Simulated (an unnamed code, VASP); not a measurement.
# ZnCu: VASP beside the unnamed code, part 2 of 2

One calculation is typed for both programs; each brings its own data sets. How far apart do they land? The cell is taken from a series of runs on this material, whose earlier steps may have relaxed, scaled, displaced or heated it; both programs get it as it stands.

VASP 6.6.1 and the unnamed code.

So far: Starting point; the unnamed code: zone-centre phonons, PBEsol.

## 3. VASP: zone-centre phonons, PBEsol

Level of this step: PBEsol; plane waves and PAW (Zn, Cu) (VASP).

The same cell, functional, mesh and smearing now go to VASP, with its own data sets.

Lines of VASP's logs that name or quote its potential files are left out.

Contents of INCAR:

```
SYSTEM = ZnCu
PREC = Accurate
ENCUT = 600
EDIFF = 1E-08
NELM = 120
ISMEAR = 1
SIGMA = 0.2
LREAL = .FALSE.
ALGO = Normal
GGA = PS
NBANDS = 17
LASPH = .TRUE.
LORBIT = 11
LWAVE = .FALSE.
LCHARG = .FALSE.
ISIF = 2
IBRION = 8
GGA_COMPAT = .FALSE.
KPAR = 2
```

Contents of POSCAR:

```
ZnCu
1.0
    2.9226490413      0.0000000000      0.0000000000
    0.0000000000      2.9226490413      0.0000000000
    0.0000000000      0.0000000000      2.9226490413
Zn Cu
1 1
Direct
    0.5000000000      0.5000000000      0.5000000000
    0.0000000000      0.0000000000      0.0000000000
```

Contents of KPOINTS:

```
Automatic mesh
0
Gamma
16 16 16
0 0 0
```

Potentials, in the order of the species: Zn and Cu (PBE family, release 64).

On the command line:

```console
$ mpirun -np 2 vasp_std
```

Numbers of over 12 decimals in the logs are rounded to 6 here.

Log:

```text
[banner, memory and clock lines left out]
running    2 mpi-ranks, on    1 nodes
 distrk:  each k-point on    1 cores,    2 groups
 distr:  one band on    1 cores,    1 groups

 POSCAR found type information on POSCAR ZnCu
 POSCAR found :  2 types and       2 ions
|                                                                             |
|               ----> ADVICE to this user running VASP <----                  |
|                                                                             |
|     You enforced a specific xc type in the INCAR file but a different       |
|     [... a line on the potential file left out ...]
|     I HOPE YOU KNOW WHAT YOU ARE DOING!                                     |
|                                                                             |

 LDA part: xc-table for (Slater+PW92), standard interpolation
 POSCAR, INCAR and KPOINTS ok, starting setup
 FFT: planning ... GRIDC
 FFT: planning ... GRID_SOFT
 FFT: planning ... GRID
 WAVECAR not read
 entering main loop
       N       E                     dE             d eps       ncg     rms          rms(c)
DAV:   1     0.116537797294E+03    0.11654E+03   -0.12560E+04  6026   0.250E+03
DAV:   2    -0.324137623053E+01   -0.11978E+03   -0.11549E+03  5636   0.322E+02
DAV:   3    -0.739932001534E+01   -0.41579E+01   -0.41334E+01  6470   0.770E+01
DAV:   4    -0.743109149300E+01   -0.31771E-01   -0.31762E-01  6760   0.606E+00
DAV:   5    -0.743154177601E+01   -0.45028E-03   -0.45026E-03  6789   0.740E-01    0.105E+01
DAV:   6    -0.722106582836E+01    0.21048E+00   -0.18594E+01  5912   0.109E+02    0.658E+00
DAV:   7    -0.610312123436E+01    0.11179E+01   -0.39422E+00  5971   0.114E+02    0.231E+00
DAV:   8    -0.610316353335E+01   -0.42299E-04   -0.19308E-01  7539   0.609E+00    0.130E+00
DAV:   9    -0.609301777259E+01    0.10146E-01   -0.12504E-02  6826   0.256E+00    0.765E-02
DAV:  10    -0.609298451369E+01    0.33259E-04   -0.78450E-04  8711   0.610E-01    0.484E-02
DAV:  11    -0.609297520649E+01    0.93072E-05   -0.88968E-05  7018   0.293E-01    0.105E-02
DAV:  12    -0.609297481171E+01    0.39478E-06   -0.59177E-06  7785   0.521E-02    0.173E-03
DAV:  13    -0.609297463500E+01    0.17670E-06   -0.24819E-07  8135   0.830E-03    0.964E-04
DAV:  14    -0.609297465474E+01   -0.19737E-07   -0.25996E-08  5071   0.442E-03    0.157E-04
DAV:  15    -0.609297463218E+01    0.22556E-07   -0.20509E-09  3188   0.802E-04    0.682E-05
DAV:  16    -0.609297463362E+01   -0.14420E-08   -0.45539E-10  3098   0.476E-04
   1 F= -.60929746E+01 E0= -.60925440E+01  d E =-.129183E-02
 Linear response reoptimize wavefunctions to high precision
DAV:   1    -0.609297463290E+01    0.72487E-09   -0.28503E-10  3133   0.470E-04
DAV:   2    -0.609297463289E+01    0.10459E-10   -0.68575E-11  3064   0.893E-05
 Linear response DOF=           2
 Linear response progress:
  Degree of freedom:   1/  2
       N       E                     dE             d eps       ncg     rms          rms(c)
RMM:   1    -0.205066745324E+00   -0.20507E+00    0.29682E-02 19436   0.268E+00
RMM:   2    -0.205817520375E+00   -0.75078E-03   -0.80963E-03 19268   0.975E-01    0.460E-02
RMM:   3    -0.206063831565E+00   -0.24631E-03   -0.24889E-03 22742   0.319E-01    0.274E-02
RMM:   4    -0.205930424381E+00    0.13341E-03   -0.55824E-05 23346   0.691E-02    0.872E-03
RMM:   5    -0.205894446924E+00    0.35977E-04   -0.53233E-06 23997   0.226E-02    0.181E-03
RMM:   6    -0.205901774386E+00   -0.73275E-05   -0.34930E-07 22254   0.582E-03    0.815E-04
RMM:   7    -0.205903291080E+00   -0.15167E-05   -0.10525E-07 22037   0.317E-03    0.211E-04
RMM:   8    -0.205902726189E+00    0.56489E-06   -0.29799E-08 24405   0.119E-03    0.787E-05
RMM:   9    -0.205902239118E+00    0.48707E-06   -0.18243E-08 23540   0.384E-04    0.527E-05
RMM:  10    -0.205902333225E+00   -0.94108E-07   -0.17444E-08 24267   0.214E-04    0.776E-06
RMM:  11    -0.205902237659E+00    0.95567E-07   -0.15077E-08 23634   0.135E-04    0.232E-06
RMM:  12    -0.205902203125E+00    0.34534E-07   -0.14000E-08 24359   0.110E-04    0.621E-07
RMM:  13    -0.205902205317E+00   -0.21922E-08   -0.13363E-08 22886   0.102E-04    0.260E-07
 first order change of Fermi-energy  -0.12045E-03
 force on displaced ion       1 direction 1 :  -5.040   0.000  -0.000
 Linear response progress:
  Degree of freedom:   2/  2
       N       E                     dE             d eps       ncg     rms          rms(c)
RMM:   1    -0.239614792562E+00   -0.23961E+00   -0.12186E-01 19832   0.419E+00
RMM:   2    -0.239022999791E+00    0.59179E-03   -0.64414E-03 20252   0.108E+00    0.118E-01
RMM:   3    -0.239011035582E+00    0.11964E-04   -0.75368E-04 21760   0.289E-01    0.740E-02
RMM:   4    -0.239240956919E+00   -0.22992E-03   -0.35819E-04 22414   0.158E-01    0.127E-02
RMM:   5    -0.239200851165E+00    0.40106E-04   -0.17994E-05 21982   0.404E-02    0.588E-03
RMM:   6    -0.239185347012E+00    0.15504E-04   -0.14515E-06 21633   0.136E-02    0.218E-03
RMM:   7    -0.239183245774E+00    0.21012E-05   -0.29817E-07 20320   0.695E-03    0.858E-04
RMM:   8    -0.239177597124E+00    0.56487E-05   -0.87009E-08 23065   0.235E-03    0.201E-04
RMM:   9    -0.239174723881E+00    0.28732E-05   -0.14818E-08 23256   0.740E-04    0.987E-05
RMM:  10    -0.239173535248E+00    0.11886E-05   -0.15111E-08 23821   0.289E-04    0.379E-05
RMM:  11    -0.239173182083E+00    0.35316E-06   -0.14352E-08 22821   0.175E-04    0.882E-06
RMM:  12    -0.239173082511E+00    0.99572E-07   -0.14314E-08 23699   0.114E-04    0.388E-06
RMM:  13    -0.239173116530E+00   -0.34019E-07   -0.14339E-08 23581   0.935E-05    0.128E-06
RMM:  14    -0.239173133312E+00   -0.16782E-07   -0.14387E-08 21774   0.902E-05    0.915E-08
 first order change of Fermi-energy   0.83206E-03
 force on displaced ion       2 direction 1 :  -4.951   0.000  -0.000
 Linear response finished
```

Parts of OUTCAR (step 3):

```text
ion  position               nearest neighbor table
   1  0.500  0.500  0.500-   2 2.53   2 2.53   2 2.53   2 2.53   2 2.53   2 2.53   2 2.53   2 2.53

  LATTYP: Found a simple cubic cell.
 ALAT       =     2.9226490413

 Subroutine GETGRP returns: Found 48 space group operations
 (whereof 48 operations were pure point group operations)

The static configuration has the point symmetry O_h .

 Found    165 irreducible k-points:

   k-points           NKPTS =    165   k-points in BZ     NKDIM =    165   number of bands    NBANDS=     17

   dimension x,y,z NGX =    24 NGY =   24 NGZ =   24
   dimension x,y,z NGXF=    48 NGYF=   48 NGZF=   48

   ENCUT  =  600.0 eV  44.10 Ry    6.64 a.u.   5.84  5.84  5.84*2*pi/ulx,y,z

   NELECT =      23.0000    total number of electrons

 k-points in reciprocal lattice and weights: Automatic mesh
   0.00000000  0.00000000  0.00000000       0.000
   0.06250000  0.00000000  0.00000000       0.001
   0.12500000  0.00000000  0.00000000       0.001
   0.18750000  0.00000000  0.00000000       0.001
   0.25000000  0.00000000  0.00000000       0.001
   0.31250000  0.00000000  0.00000000       0.001
   0.37500000  0.00000000  0.00000000       0.001
   0.43750000  0.00000000  0.00000000       0.001
   0.50000000  0.00000000  0.00000000       0.001
[...]
0.50000000  0.50000000  0.43750000       0.001
   0.50000000  0.50000000  0.50000000       0.000

 average (electrostatic) potential at core
       1 -33.8843       2 -65.8884

  Total       -0.1999902     -0.1999902     -0.1999902     -0.0000000      0.0000000     -0.0000000
  in kB      -12.8348076    -12.8348076    -12.8348076     -0.0000000      0.0000000     -0.0000000
  external PRESSURE =     -12.8348076 kB  Pullay stress =       0.0000000 kB

  energy-cutoff  :      600.00
  volume of cell :       24.96
      direct lattice vectors                 reciprocal lattice vectors
     2.922649041  0.000000000  0.000000000     0.342155348  0.000000000  0.000000000
     0.000000000  2.922649041  0.000000000     0.000000000  0.342155348  0.000000000
     0.000000000  0.000000000  2.922649041     0.000000000  0.000000000  0.342155348

 POSITION                                       TOTAL-FORCE (eV/Angst)
 -----------------------------------------------------------------------------------
      1.46132      1.46132      1.46132         0.000000      0.000000      0.000000
      0.00000      0.00000      0.00000         0.000000      0.000000      0.000000
 -----------------------------------------------------------------------------------
    total drift:                                0.000000      0.000000     -0.000000

 Eigenvectors and eigenvalues of the dynamical matrix
 ----------------------------------------------------

   1 f  =    6.154740 THz    38.671373 2PiTHz  205.300036 cm-1    25.453949 meV
             X         Y         Z           dx          dy          dz
      1.461325  1.461325  1.461325     0.705178   -0.000000   -0.000000
      0.000000  0.000000  0.000000    -0.709030    0.000000   -0.000000

   2 f  =    6.154740 THz    38.671373 2PiTHz  205.300036 cm-1    25.453949 meV
             X         Y         Z           dx          dy          dz
      1.461325  1.461325  1.461325    -0.000000   -0.705178    0.000000
      0.000000  0.000000  0.000000     0.000000    0.709030    0.000000

   3 f  =    6.154740 THz    38.671373 2PiTHz  205.300036 cm-1    25.453949 meV
             X         Y         Z           dx          dy          dz
      1.461325  1.461325  1.461325    -0.000000   -0.000000   -0.705178
      0.000000  0.000000  0.000000     0.000000   -0.000000    0.709030

   4 f/i=    0.027247 THz     0.171197 2PiTHz    0.908858 cm-1     0.112684 meV
             X         Y         Z           dx          dy          dz
      1.461325  1.461325  1.461325    -0.546278   -0.400777   -0.209002
      0.000000  0.000000  0.000000    -0.543310   -0.398600   -0.207866

   5 f/i=    0.027247 THz     0.171197 2PiTHz    0.908858 cm-1     0.112684 meV
             X         Y         Z           dx          dy          dz
      1.461325  1.461325  1.461325    -0.130049   -0.174626    0.674772
      0.000000  0.000000  0.000000    -0.129342   -0.173677    0.671106

   6 f/i=    0.027247 THz     0.171197 2PiTHz    0.908858 cm-1     0.112684 meV
             X         Y         Z           dx          dy          dz
      1.461325  1.461325  1.461325    -0.432887    0.558218    0.061032
      0.000000  0.000000  0.000000    -0.430535    0.555185    0.060701

 ELASTIC MODULI CONTR FROM IONIC RELAXATION (kBar)
 Direction    XX          YY          ZZ          XY          YZ          ZX
 --------------------------------------------------------------------------------
 XX           0.0000      0.0000      0.0000      0.0000      0.0000      0.0000
 YY           0.0000      0.0000      0.0000      0.0000      0.0000      0.0000
 ZZ           0.0000      0.0000      0.0000      0.0000      0.0000      0.0000
 XY           0.0000      0.0000      0.0000      0.0000      0.0000      0.0000
 YZ           0.0000      0.0000      0.0000      0.0000      0.0000      0.0000
 ZX           0.0000      0.0000      0.0000      0.0000      0.0000      0.0000
 --------------------------------------------------------------------------------
```

## 4. Comparison

Known differences besides the potentials themselves: VASP's run holds the zone centre alone; the data sets hold 31 valence electrons in the unnamed code (on its default PAW (the set named soft_2) files) and 23 in VASP; the cutoff is 420 eV in the unnamed code and 600 eV in VASP; the unnamed code makes its cores anew for this functional, VASP keeps those of its PBE data sets. Total energies have different zeros and are not compared.

Compared:

| quantity | unnamed code | VASP | difference |
| --- | --- | --- | --- |
| optical mode 1 to 3 (cm⁻¹) | 203.5 | 205.3 | -0.86 % |

Modes are paired by rising frequency, not by their patterns, so a pair may set unlike modes beside each other; they are those without the splitting of longitudinal modes.

## 5. Results

| Item | Value |
| --- | --- |
| r.m.s. difference of the optical zone-centre modes, each program's sorted by frequency (zone-centre phonons, PBEsol) | 1.8 cm⁻¹ |
| difference in optical mode 1 to 3 (zone-centre phonons, PBEsol) | -0.9 % |

**Reading.** The r.m.s. difference of the optical zone-centre modes, each program's sorted by frequency is 1.8 cm⁻¹ (zone-centre phonons, PBEsol). The data sets hold unlike numbers of valence electrons (31 in the unnamed code and 23 in VASP), so part of the differences may come from the potentials. Among the rows given in per cent, the largest difference of the zone-centre phonons, PBEsol pair is in optical mode 1 to 3, -0.9 %. How closely two codes agree says nothing of how well the functional describes the real material.

[Lines on the potential files, build, host, timing and source positions are cut from VASP's logs without a mark.]

[Logs are printed without paths, hosts, clocks, repeated set-up lines and the standing remarks that a program may print on its own settings, such as how far it seeks lower states.]

[Hosts, paths, dates, database ids (printed as entryN), source tags and the programs' standing remarks are cut or masked in the printed files.]

[VASP runs that did not converge can be left out without a line of their own.]
